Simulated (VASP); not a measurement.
## MnS: pressure against volume scale, fitted and tested on a withheld row

System: MnS, 2 Mn and 2 S in the cell, space group R-3m. From the study “MnS with r2SCAN: from relaxation to properties”.

Method: r2SCAN, spin-polarised from an antiferromagnetic start; plane waves and PAW (Mn_pv, S) (VASP 6.6.1). Settings shared by all rows: PAW datasets (Mn_pv, S), PAW release PBE 64, 8×8×8 k-mesh, ENCUT 400 eV, ISMEAR 0, SIGMA 0.05 eV, starting moments 4.338 -4.338 0 0 μB. Semilocal functionals usually underestimate gaps. Only a few collinear orders were tried, on the cell as listed. No search among competing phases was made, and a listed structure need not be the one stable at ambient conditions. All values are for a static lattice at zero temperature.

The table, with one value held back:

```
volume scale  pressure (GPa)
        0.94            6.01
        0.96            3.79
        0.98            1.79
           1           -0.02
        1.02               ?
        1.04           -3.13
        1.06           -4.48
```

Choose a law, fit it, and give the withheld pressure (volume scale = 1.02).

**Law.** The bulk modulus is B = −dP/d ln V, and it changes with volume, so the pressure is fitted as a parabola in u = ln(V/1). In symbols, P = c0 + c1 u + c2 u², with pressure in GPa.

**Fit.** Least squares on 6 rows gives c0 = -0.023095, c1 = -86.5115 and c2 = 175.355.

```
volume scale          u  computed     fit  computed − fit
        0.94  -0.061875      6.01   6.001           0.009
        0.96  -0.040822      3.79   3.801          -0.011
        0.98  -0.020203      1.79   1.796          -0.006
           1          0     -0.02  -0.023           0.003
        1.04   0.039221     -3.13  -3.146           0.016
        1.06   0.058269     -4.48  -4.469          -0.011
```

At V = 1, where u = 0, the slope gives B = −dP/d ln V = 86.5 GPa. The fit crosses zero pressure at u = -2.7e-4, V = 0.9997.

Shape and fractional positions are held, so this modulus can lie above that of a cell free to relax.

**Prediction.** At volume scale = 1.02, u = 0.019803, so the law predicts -1.667 GPa. The computed value is -1.67 GPa, within one unit of its last digit of the prediction. The row lies between fitted rows, so this is an interpolation. The miss is of the size of the rounding of the printed values.

Wall times in the study that this comes from, which may hold more runs than are used here (VASP, SCF, r2SCAN, spin-polarised, MnS, 4 atoms, k-mesh 8×8×8, cutoff 400 eV): 7 runs, 75 to 93 s each, on 8 MPI ranks of AMD EPYC 7R43 (Zen 3), shared host.

[Lines on the potential files, build, host, timing and source positions are cut from VASP's logs without a mark.]

[Logs are printed without paths, hosts, clocks, repeated set-up lines and the standing remarks that a program may print on its own settings, such as how far it seeks lower states.]

[Hosts, paths, dates, database ids (printed as entryN), source tags and the programs' standing remarks are cut or masked in the printed files.]

[A measured line is paired with the nearest computed mode of its activity, which favours agreement.]

[In band tables of VASP the shares of atoms and orbitals are scaled to a sum of 1 inside the atoms' spheres.]
